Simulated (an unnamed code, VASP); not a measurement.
# Al32H (interstitial H in fcc Al, hop from a tetrahedral to the next octahedral site): VASP beside the unnamed code, part 2 of 2

Aim: how closely do two programs agree when they are given the same cell, functional and k mesh? The unnamed-code run is a path of several images between two structures; VASP solves one of them, and the two are compared there.

VASP 6.6.1 and the unnamed code.

So far: The structure; the unnamed code: path of images, PBE.

## 3. VASP: single point, PBE, pair 1

Level of this step: PBE; plane waves and PAW (Al, H) (VASP).

The same cell, functional, mesh and smearing now go to VASP, with its own data sets.

Lines of VASP's logs that name or quote its potential files are left out.

INCAR reads:

```
SYSTEM = Al32H
PREC = Accurate
ENCUT = 400
EDIFF = 1E-06
NELM = 120
ISMEAR = 1
SIGMA = 0.1
LREAL = Auto
ALGO = Normal
GGA = PE
NBANDS = 72
LORBIT = 11
LWAVE = .FALSE.
LCHARG = .FALSE.
ISIF = 2
LASPH = .TRUE.
GGA_COMPAT = .FALSE.
KPAR = 4
```

POSCAR reads:

```
Al32H
1.0
    8.0800268027      0.0000000000      0.0000000000
    0.0000000000      8.0800268027      0.0000000000
    0.0000000000      0.0000000000      8.0800268027
Al H
32 1
Direct
    0.0006031539      0.0006031539      0.0006031539
    0.0008284626      0.2506328938      0.2506328938
    0.2506328938      0.0008284626      0.2506328938
    0.2506328938      0.2506328938      0.0008284626
    0.9977839182      0.9977839182      0.5007704923
    0.9977839182      0.2492294950      0.7522160691
    0.2492294950      0.9977839182      0.7522160691
    0.2411470961      0.2411470961      0.5088528913
    0.9977839182      0.5007704923      0.9977839182
    0.9977839182      0.7522160691      0.2492294950
    0.2411470961      0.5088528913      0.2411470961
    0.2492294950      0.7522160691      0.9977839182
    0.0008284626      0.4993670935      0.4993670935
    0.0006031539      0.7493968334      0.7493968334
    0.2506328938      0.4993670935      0.7491715248
    0.2506328938      0.7491715248      0.4993670935
    0.5007704923      0.9977839182      0.9977839182
    0.5088528913      0.2411470961      0.2411470961
    0.7522160691      0.9977839182      0.2492294950
    0.7522160691      0.2492294950      0.9977839182
    0.4993670935      0.0008284626      0.4993670935
    0.4993670935      0.2506328938      0.7491715248
    0.7493968334      0.0006031539      0.7493968334
    0.7491715248      0.2506328938      0.4993670935
    0.4993670935      0.4993670935      0.0008284626
    0.4993670935      0.7491715248      0.2506328938
    0.7491715248      0.4993670935      0.2506328938
    0.7493968334      0.7493968334      0.0006031539
    0.5088528913      0.5088528913      0.5088528913
    0.5007704923      0.7522160691      0.7522160691
    0.7522160691      0.5007704923      0.7522160691
    0.7522160691      0.7522160691      0.5007704923
    0.3749999937      0.3749999937      0.3749999937
```

KPOINTS reads:

```
Automatic mesh
0
Gamma
5 5 5
0 0 0
```

The projector-augmented-wave data sets are Al and H (PBE family, release 64).

The run is started by

```console
$ mpirun -np 4 vasp_std
```

Numbers of over 12 decimals in the logs are rounded to 6 here.

Log:

```text
[banner, memory and clock lines left out]
running    4 mpi-ranks, on    1 nodes
[...]
LDA part: xc-table for (Slater+PW92), standard interpolation
 POSCAR, INCAR and KPOINTS ok, starting setup
[...]
entering main loop
       N       E                     dE             d eps       ncg     rms          rms(c)
DAV:   1     0.960921833772E+02    0.96092E+02   -0.28534E+04  1440   0.872E+02
DAV:   2    -0.111472887938E+03   -0.20757E+03   -0.19381E+03  1704   0.128E+02
DAV:   3    -0.123088290382E+03   -0.11615E+02   -0.11076E+02  1816   0.252E+01
DAV:   4    -0.123303208830E+03   -0.21492E+00   -0.21310E+00  1656   0.356E+00
[...]
DAV:  12    -0.122361422539E+03    0.45450E-04   -0.14611E-04  1712   0.345E-02    0.780E-03
DAV:  13    -0.122361428872E+03   -0.63325E-05   -0.66092E-05  1592   0.192E-02    0.720E-03
DAV:  14    -0.122361428224E+03    0.64756E-06   -0.28429E-06  1464   0.431E-03
   1 F= -.12236143E+03 E0= -.12235695E+03  d E =-.134306E-01
```

From OUTCAR (step 3):

```text
  Total        2.4852193      2.4852193      2.4852193     -0.0000000     -0.0000000     -0.0000000
  in kB        7.5480869      7.5480869      7.5480869     -0.0000000     -0.0000000     -0.0000000
  external PRESSURE =       7.5480869 kB  Pullay stress =       0.0000000 kB

 POSITION                                       TOTAL-FORCE (eV/Angst)
 -----------------------------------------------------------------------------------
      0.00487      0.00487      0.00487         0.000483      0.000483      0.000483
      0.00669      2.02512      2.02512         0.001355      0.002690      0.002690
      2.02512      0.00669      2.02512         0.002690      0.001355      0.002690
      2.02512      2.02512      0.00669         0.002690      0.002690      0.001355
      8.06212      8.06212      4.04624         0.014111      0.014111      0.008387
      8.06212      2.01378      6.07793         0.014111     -0.008387     -0.014111
      2.01378      8.06212      6.07793        -0.008387      0.014111     -0.014111
      1.94847      1.94847      4.11155        -0.001603     -0.001603      0.001603
      8.06212      4.04624      8.06212         0.014111      0.008387      0.014111
      8.06212      6.07793      2.01378         0.014111     -0.014111     -0.008387
      1.94847      4.11155      1.94847        -0.001603      0.001603     -0.001603
      2.01378      6.07793      8.06212        -0.008387     -0.014111      0.014111
      0.00669      4.03490      4.03490         0.001355     -0.002690     -0.002690
      0.00487      6.05515      6.05515         0.000483     -0.000483     -0.000483
[...]
-----------------------------------------------------------------------------------
    total drift:                               -0.000000     -0.000000     -0.000000

  FREE ENERGIE OF THE ION-ELECTRON SYSTEM (eV)
  ---------------------------------------------------
  free  energy   TOTEN  =      -122.3614282244 eV

  energy  without entropy=     -122.3479976139  energy(sigma->0) =     -122.35695135

[... 3 further parts left out ...]
[key lines of the parts left out:]
E-fermi :   8.0695
```

The run ends at a pressure of 0.75 GPa, with forces up to 0.022 eV/Å.

## 4. Comparison

Known differences besides the potentials themselves: the cutoff is 420 eV in the unnamed code and 400 eV in VASP (PREC = Accurate, projectors in real space). Total energies have different zeros and are not compared.

The forces differ by 0.35 meV/Å r.m.s.; no other quantity is compared for this pair.

## 5. The unnamed code: path of images, PBE

A single point takes one fixed geometry, so differences don't come from the geometry; what else differs is listed under the comparison.

The unnamed-code run is a path of several images between two structures; VASP solves one of them, and the two are compared there.

This is the run of step 2 again, met here at its other cell.

## 6. VASP: single point, PBE, pair 2

The same cell, functional, mesh and smearing now go to VASP, with its own data sets.

INCAR is that of step 3.

POSCAR reads:

```
Al32H
1.0
    8.0800268027      0.0000000000      0.0000000000
    0.0000000000      8.0800268027      0.0000000000
    0.0000000000      0.0000000000      8.0800268027
Al H
32 1
Direct
    0.0005886119      0.0007946756      0.0007637351
    0.9997972779      0.2510684741      0.2510556029
    0.2507766434      0.9998605203      0.2508105542
    0.2508391432      0.2508806034      0.9997564365
    0.9985683216      0.9983330501      0.5017297713
    0.9977976558      0.2497056073      0.7532859913
    0.2499332056      0.9974724094      0.7534871045
    0.2410823686      0.2397875709      0.5134640146
    0.9985485197      0.5016379399      0.9983607728
    0.9976774830      0.7533577733      0.2497262756
    0.2408553892      0.5138370331      0.2397031653
    0.2499033789      0.7535618567      0.9973762463
    0.9997898522      0.4989888151      0.4989898052
    0.0000352722      0.7491986286      0.7492455344
    0.2502634025      0.4995966101      0.7481586568
    0.2502963232      0.7483056861      0.4995940111
    0.5019836071      0.9986054502      0.9986516134
    0.5120808508      0.2410645469      0.2412834818
    0.7531758432      0.9981069370      0.2499333293
    0.7531394572      0.2498839483      0.9981569368
    0.4993540366      0.9995346550      0.4992665369
    0.5000084899      0.2501483039      0.7488142240
    0.7494839000      0.9997981442      0.7494017220
    0.7485063042      0.2500759031      0.4998622033
    0.4993310169      0.4992235915      0.9995069323
    0.4999666584      0.7488232586      0.2501937245
    0.7483658344      0.4998018074      0.2500942199
    0.7494813010      0.7493393460      0.9998615104
    0.5038225862      0.5035495673      0.5036146661
    0.5007664082      0.7503899613      0.7504285751
    0.7507095147      0.5003598501      0.7504142187
    0.7506913217      0.7503652089      0.5004373251
    0.3453498445      0.3475119661      0.3475409264
```

KPOINTS is that of step 3.

The run is started by

```console
$ mpirun -np 4 vasp_std
```

Log:

```text
[... set-up lines as in an earlier step ...]
 entering main loop
       N       E                     dE             d eps       ncg     rms          rms(c)
DAV:   1     0.983587468777E+02    0.98359E+02   -0.28575E+04  9072   0.872E+02
DAV:   2    -0.111316866373E+03   -0.20968E+03   -0.19540E+03 10720   0.128E+02
DAV:   3    -0.123040331609E+03   -0.11723E+02   -0.11217E+02 11208   0.253E+01
DAV:   4    -0.123243159375E+03   -0.20283E+00   -0.20116E+00 10680   0.357E+00
[...]
DAV:  13    -0.122279964576E+03   -0.74679E-05   -0.83637E-05 10224   0.175E-02    0.828E-03
DAV:  14    -0.122279962778E+03    0.17977E-05   -0.28105E-06  9680   0.536E-03    0.273E-03
DAV:  15    -0.122279962305E+03    0.47281E-06   -0.23360E-06  7928   0.312E-03
   1 F= -.12227996E+03 E0= -.12227634E+03  d E =-.108737E-01
```

Hardware: 4 MPI ranks of Intel Xeon 6975P-C (Granite Rapids), shared host.

OUTCAR, selected parts (step 6):

```text
  Total        2.6698763      2.7009894      2.7003244     -0.3200769     -0.3917097     -0.3182964
  in kB        8.1089258      8.2034220      8.2014023     -0.9721350     -1.1896974     -0.9667270
  external PRESSURE =       8.1712500 kB  Pullay stress =       0.0000000 kB

 POSITION                                       TOTAL-FORCE (eV/Angst)
 -----------------------------------------------------------------------------------
      0.00476      0.00642      0.00617        -0.000088     -0.001110     -0.001115
      8.07839      2.02864      2.02854         0.007849     -0.001721     -0.002267
      2.02628      8.07890      2.02656        -0.000184      0.001290     -0.000470
      2.02679      2.02712      8.07806        -0.000364     -0.000147      0.005351
      8.06846      8.06656      4.05399        -0.011209     -0.011081      0.001548
      8.06223      2.01763      6.08657        -0.006403     -0.004092      0.000839
      2.01947      8.05960      6.08820        -0.001887     -0.002347     -0.003895
      1.94795      1.93749      4.14880        -0.034608     -0.011979     -0.013408
      8.06830      4.05325      8.06678        -0.012641      0.003237     -0.012884
      8.06126      6.08715      2.01780        -0.006249      0.000926     -0.004126
      1.94612      4.15182      1.93681        -0.024218     -0.027966     -0.005921
      2.01923      6.08880      8.05883        -0.001889     -0.003904     -0.002359
      8.07833      4.03184      4.03185        -0.003046     -0.003960     -0.004888
      0.00029      6.05354      6.05392        -0.001641     -0.003912     -0.004451
[...]
-----------------------------------------------------------------------------------
    total drift:                                0.002722      0.004161      0.003613

  FREE ENERGIE OF THE ION-ELECTRON SYSTEM (eV)
  ---------------------------------------------------
  free  energy   TOTEN  =      -122.2799623055 eV

  energy  without entropy=     -122.2690885778  energy(sigma->0) =     -122.27633773

[... 1 part as in an earlier step ...]

[... 1 further part left out ...]
[key lines of the parts left out:]
E-fermi :   8.0690
```

The run ends at a pressure of 0.82 GPa, with forces up to 0.27 eV/Å.

## 7. Side by side

Forces on 7 of the 33 atoms, those with the largest forces and the largest differences (eV/Å; atoms numbered as in POSCAR):

```csv
atom,"unnamed code x, y, z","VASP x, y, z"
Al5,"-0.011, -0.011, 0.002","-0.011, -0.011, 0.002"
Al8,"-0.033, -0.010, -0.016","-0.035, -0.012, -0.013"
Al9,"-0.013, 0.004, -0.013","-0.013, 0.003, -0.013"
Al11,"-0.023, -0.031, -0.004","-0.024, -0.028, -0.006"
Al17,"-0.003, -0.009, -0.010","-0.003, -0.009, -0.010"
Al18,"-0.005, -0.022, -0.028","-0.004, -0.023, -0.029"
H33,"0.169, 0.159, 0.145","0.169, 0.159, 0.145"
```

The forces differ by 0.8 meV/Å r.m.s., which is 2.8 % of the r.m.s. force of 0.029 eV/Å (both taken over all components).

## 8. The unnamed code: path of images, PBE

With cell and atoms fixed, the geometry can't cause a difference; cores, projectors, grids and the points listed under the comparison can.

The unnamed-code run is a path of several images between two structures; VASP solves one of them, and the two are compared there.

This is the run of step 2 again, met here at its other cell.

## 9. VASP: single point, PBE, pair 3

The same cell, functional, mesh and smearing now go to VASP, with its own data sets.

INCAR is that of step 6.

POSCAR reads:

```
Al32H
1.0
    8.0800268027      0.0000000000      0.0000000000
    0.0000000000      8.0800268027      0.0000000000
    0.0000000000      0.0000000000      8.0800268027
Al H
32 1
Direct
    0.9997240108      0.0001278461      0.0000550741
    0.9984352775      0.2504922384      0.2504898869
    0.2501660018      0.9982750057      0.2501871651
    0.2502343184      0.2502515214      0.9981571843
    0.9996517338      0.9993722793      0.5009567541
    0.9976623840      0.2494402617      0.7528215127
    0.2496431075      0.9973208010      0.7531212641
    0.2439043889      0.2419457321      0.5144303480
    0.9996735159      0.5008131902      0.9994438137
    0.9974870133      0.7529463885      0.2494483062
    0.2436119394      0.5151607911      0.2418672670
    0.2496070928      0.7532619815      0.9971419649
    0.9996491348      0.4985763164      0.4985724798
    0.9992673292      0.7487522192      0.7488300655
    0.2496377858      0.4995182688      0.7480233850
    0.2496746668      0.7482012310      0.4995573775
    0.5013477181      0.9996384913      0.9996861397
    0.5122179791      0.2436574838      0.2440099579
    0.7526455232      0.9982256247      0.2497000380
    0.7525925530      0.2496605580      0.9982657236
    0.4989737161      0.9993872545      0.4988660432
    0.5002457416      0.2494346924      0.7490332827
    0.7491332823      0.9988603998      0.7489700403
    0.7486998679      0.2493448412      0.4998833666
    0.4989685181      0.4988360928      0.9993096558
    0.5001998259      0.7490102629      0.2495051129
    0.7484964033      0.4997656689      0.2493839500
    0.7491481338      0.7488877386      0.9989700529
    0.5038474623      0.5032995681      0.5034286518
    0.5000573759      0.7499650865      0.7499971408
    0.7503793178      0.4996058922      0.7500237497
    0.7503419417      0.7499668192      0.4996816346
    0.3156145471      0.3189371846      0.3191212186
```

KPOINTS is that of step 6.

The run is started by

```console
$ mpirun -np 4 vasp_std
```

Log:

```text
[... set-up lines as in an earlier step ...]
 entering main loop
       N       E                     dE             d eps       ncg     rms          rms(c)
DAV:   1     0.984098024587E+02    0.98410E+02   -0.28574E+04  9072   0.872E+02
DAV:   2    -0.111323209985E+03   -0.20973E+03   -0.19545E+03 10760   0.128E+02
DAV:   3    -0.123002940057E+03   -0.11680E+02   -0.11183E+02 11216   0.253E+01
DAV:   4    -0.123203929298E+03   -0.20099E+00   -0.19938E+00 10632   0.356E+00
[...]
DAV:  13    -0.122216819847E+03   -0.41250E-05   -0.91106E-05 10224   0.194E-02    0.714E-03
DAV:  14    -0.122216818321E+03    0.15255E-05   -0.66865E-06 10432   0.750E-03    0.295E-03
DAV:  15    -0.122216817945E+03    0.37572E-06   -0.24012E-06  8368   0.323E-03
   1 F= -.12221682E+03 E0= -.12221424E+03  d E =-.773491E-02
```

From OUTCAR (step 9):

```text
  Total        2.6980453      2.7274762      2.7411578     -0.3044503     -0.4232456     -0.2988599
  in kB        8.1944804      8.2838675      8.3254213     -0.9246739     -1.2854779     -0.9076947
  external PRESSURE =       8.2679231 kB  Pullay stress =       0.0000000 kB

 POSITION                                       TOTAL-FORCE (eV/Angst)
 -----------------------------------------------------------------------------------
      8.07780      0.00103      0.00045         0.001423     -0.000075      0.000419
      8.06738      2.02398      2.02396         0.004424      0.000807     -0.000616
      2.02135      8.06609      2.02152        -0.000004     -0.004727     -0.000947
      2.02190      2.02204      8.06514         0.001451      0.001863      0.002131
      8.07721      8.07495      4.04774         0.002810      0.001108      0.002050
      8.06114      2.01548      6.08282        -0.002188     -0.000369      0.003607
      2.01712      8.05838      6.08524         0.003618      0.001950     -0.002610
      1.97075      1.95493      4.15661        -0.014960      0.018955      0.001498
      8.07739      4.04658      8.07553        -0.000099      0.005063     -0.001650
      8.05972      6.08383      2.01555        -0.002478      0.004303     -0.000154
      1.96839      4.16251      1.95429        -0.000258     -0.035111      0.026321
      2.01683      6.08638      8.05693         0.003655     -0.002210      0.001962
      8.07719      4.02851      4.02848         0.004008     -0.002300     -0.003472
      8.07411      6.04994      6.05057        -0.002600     -0.001840     -0.002588
[...]
-----------------------------------------------------------------------------------
    total drift:                               -0.001498      0.000545     -0.000248

  FREE ENERGIE OF THE ION-ELECTRON SYSTEM (eV)
  ---------------------------------------------------
  free  energy   TOTEN  =      -122.2168179454 eV

  energy  without entropy=     -122.2090830368  energy(sigma->0) =     -122.21423964

[... 1 part as in an earlier step ...]

[... 1 further part left out ...]
[key lines of the parts left out:]
E-fermi :   8.0706
```

The run ends at a pressure of 0.83 GPa, with forces up to 0.044 eV/Å.

## 10. Side by side

The largest component of a force difference here is 3 meV/Å.

## 11. Results

- r.m.s. force difference (single point, PBE, pair 1): 0.35 meV/Å
- r.m.s. force difference (single point, PBE, pair 2): 0.79 meV/Å
- r.m.s. force difference (single point, PBE, pair 3): 0.87 meV/Å

**Reading.** The r.m.s. force difference is 0.87 meV/Å (single point, PBE, pair 3), within the 12 meV/Å picked in this series as the mark of a large difference. How closely two codes agree says nothing of how well the functional describes the real material.

[Lines on the potential files, build, host, timing and source positions are cut from VASP's logs without a mark.]

[Logs are printed without paths, hosts, clocks, repeated set-up lines and the standing remarks that a program may print on its own settings, such as how far it seeks lower states.]

[Hosts, paths, dates, database ids (printed as entryN), source tags and the programs' standing remarks are cut or masked in the printed files.]

[VASP runs that did not converge can be left out without a line of their own.]
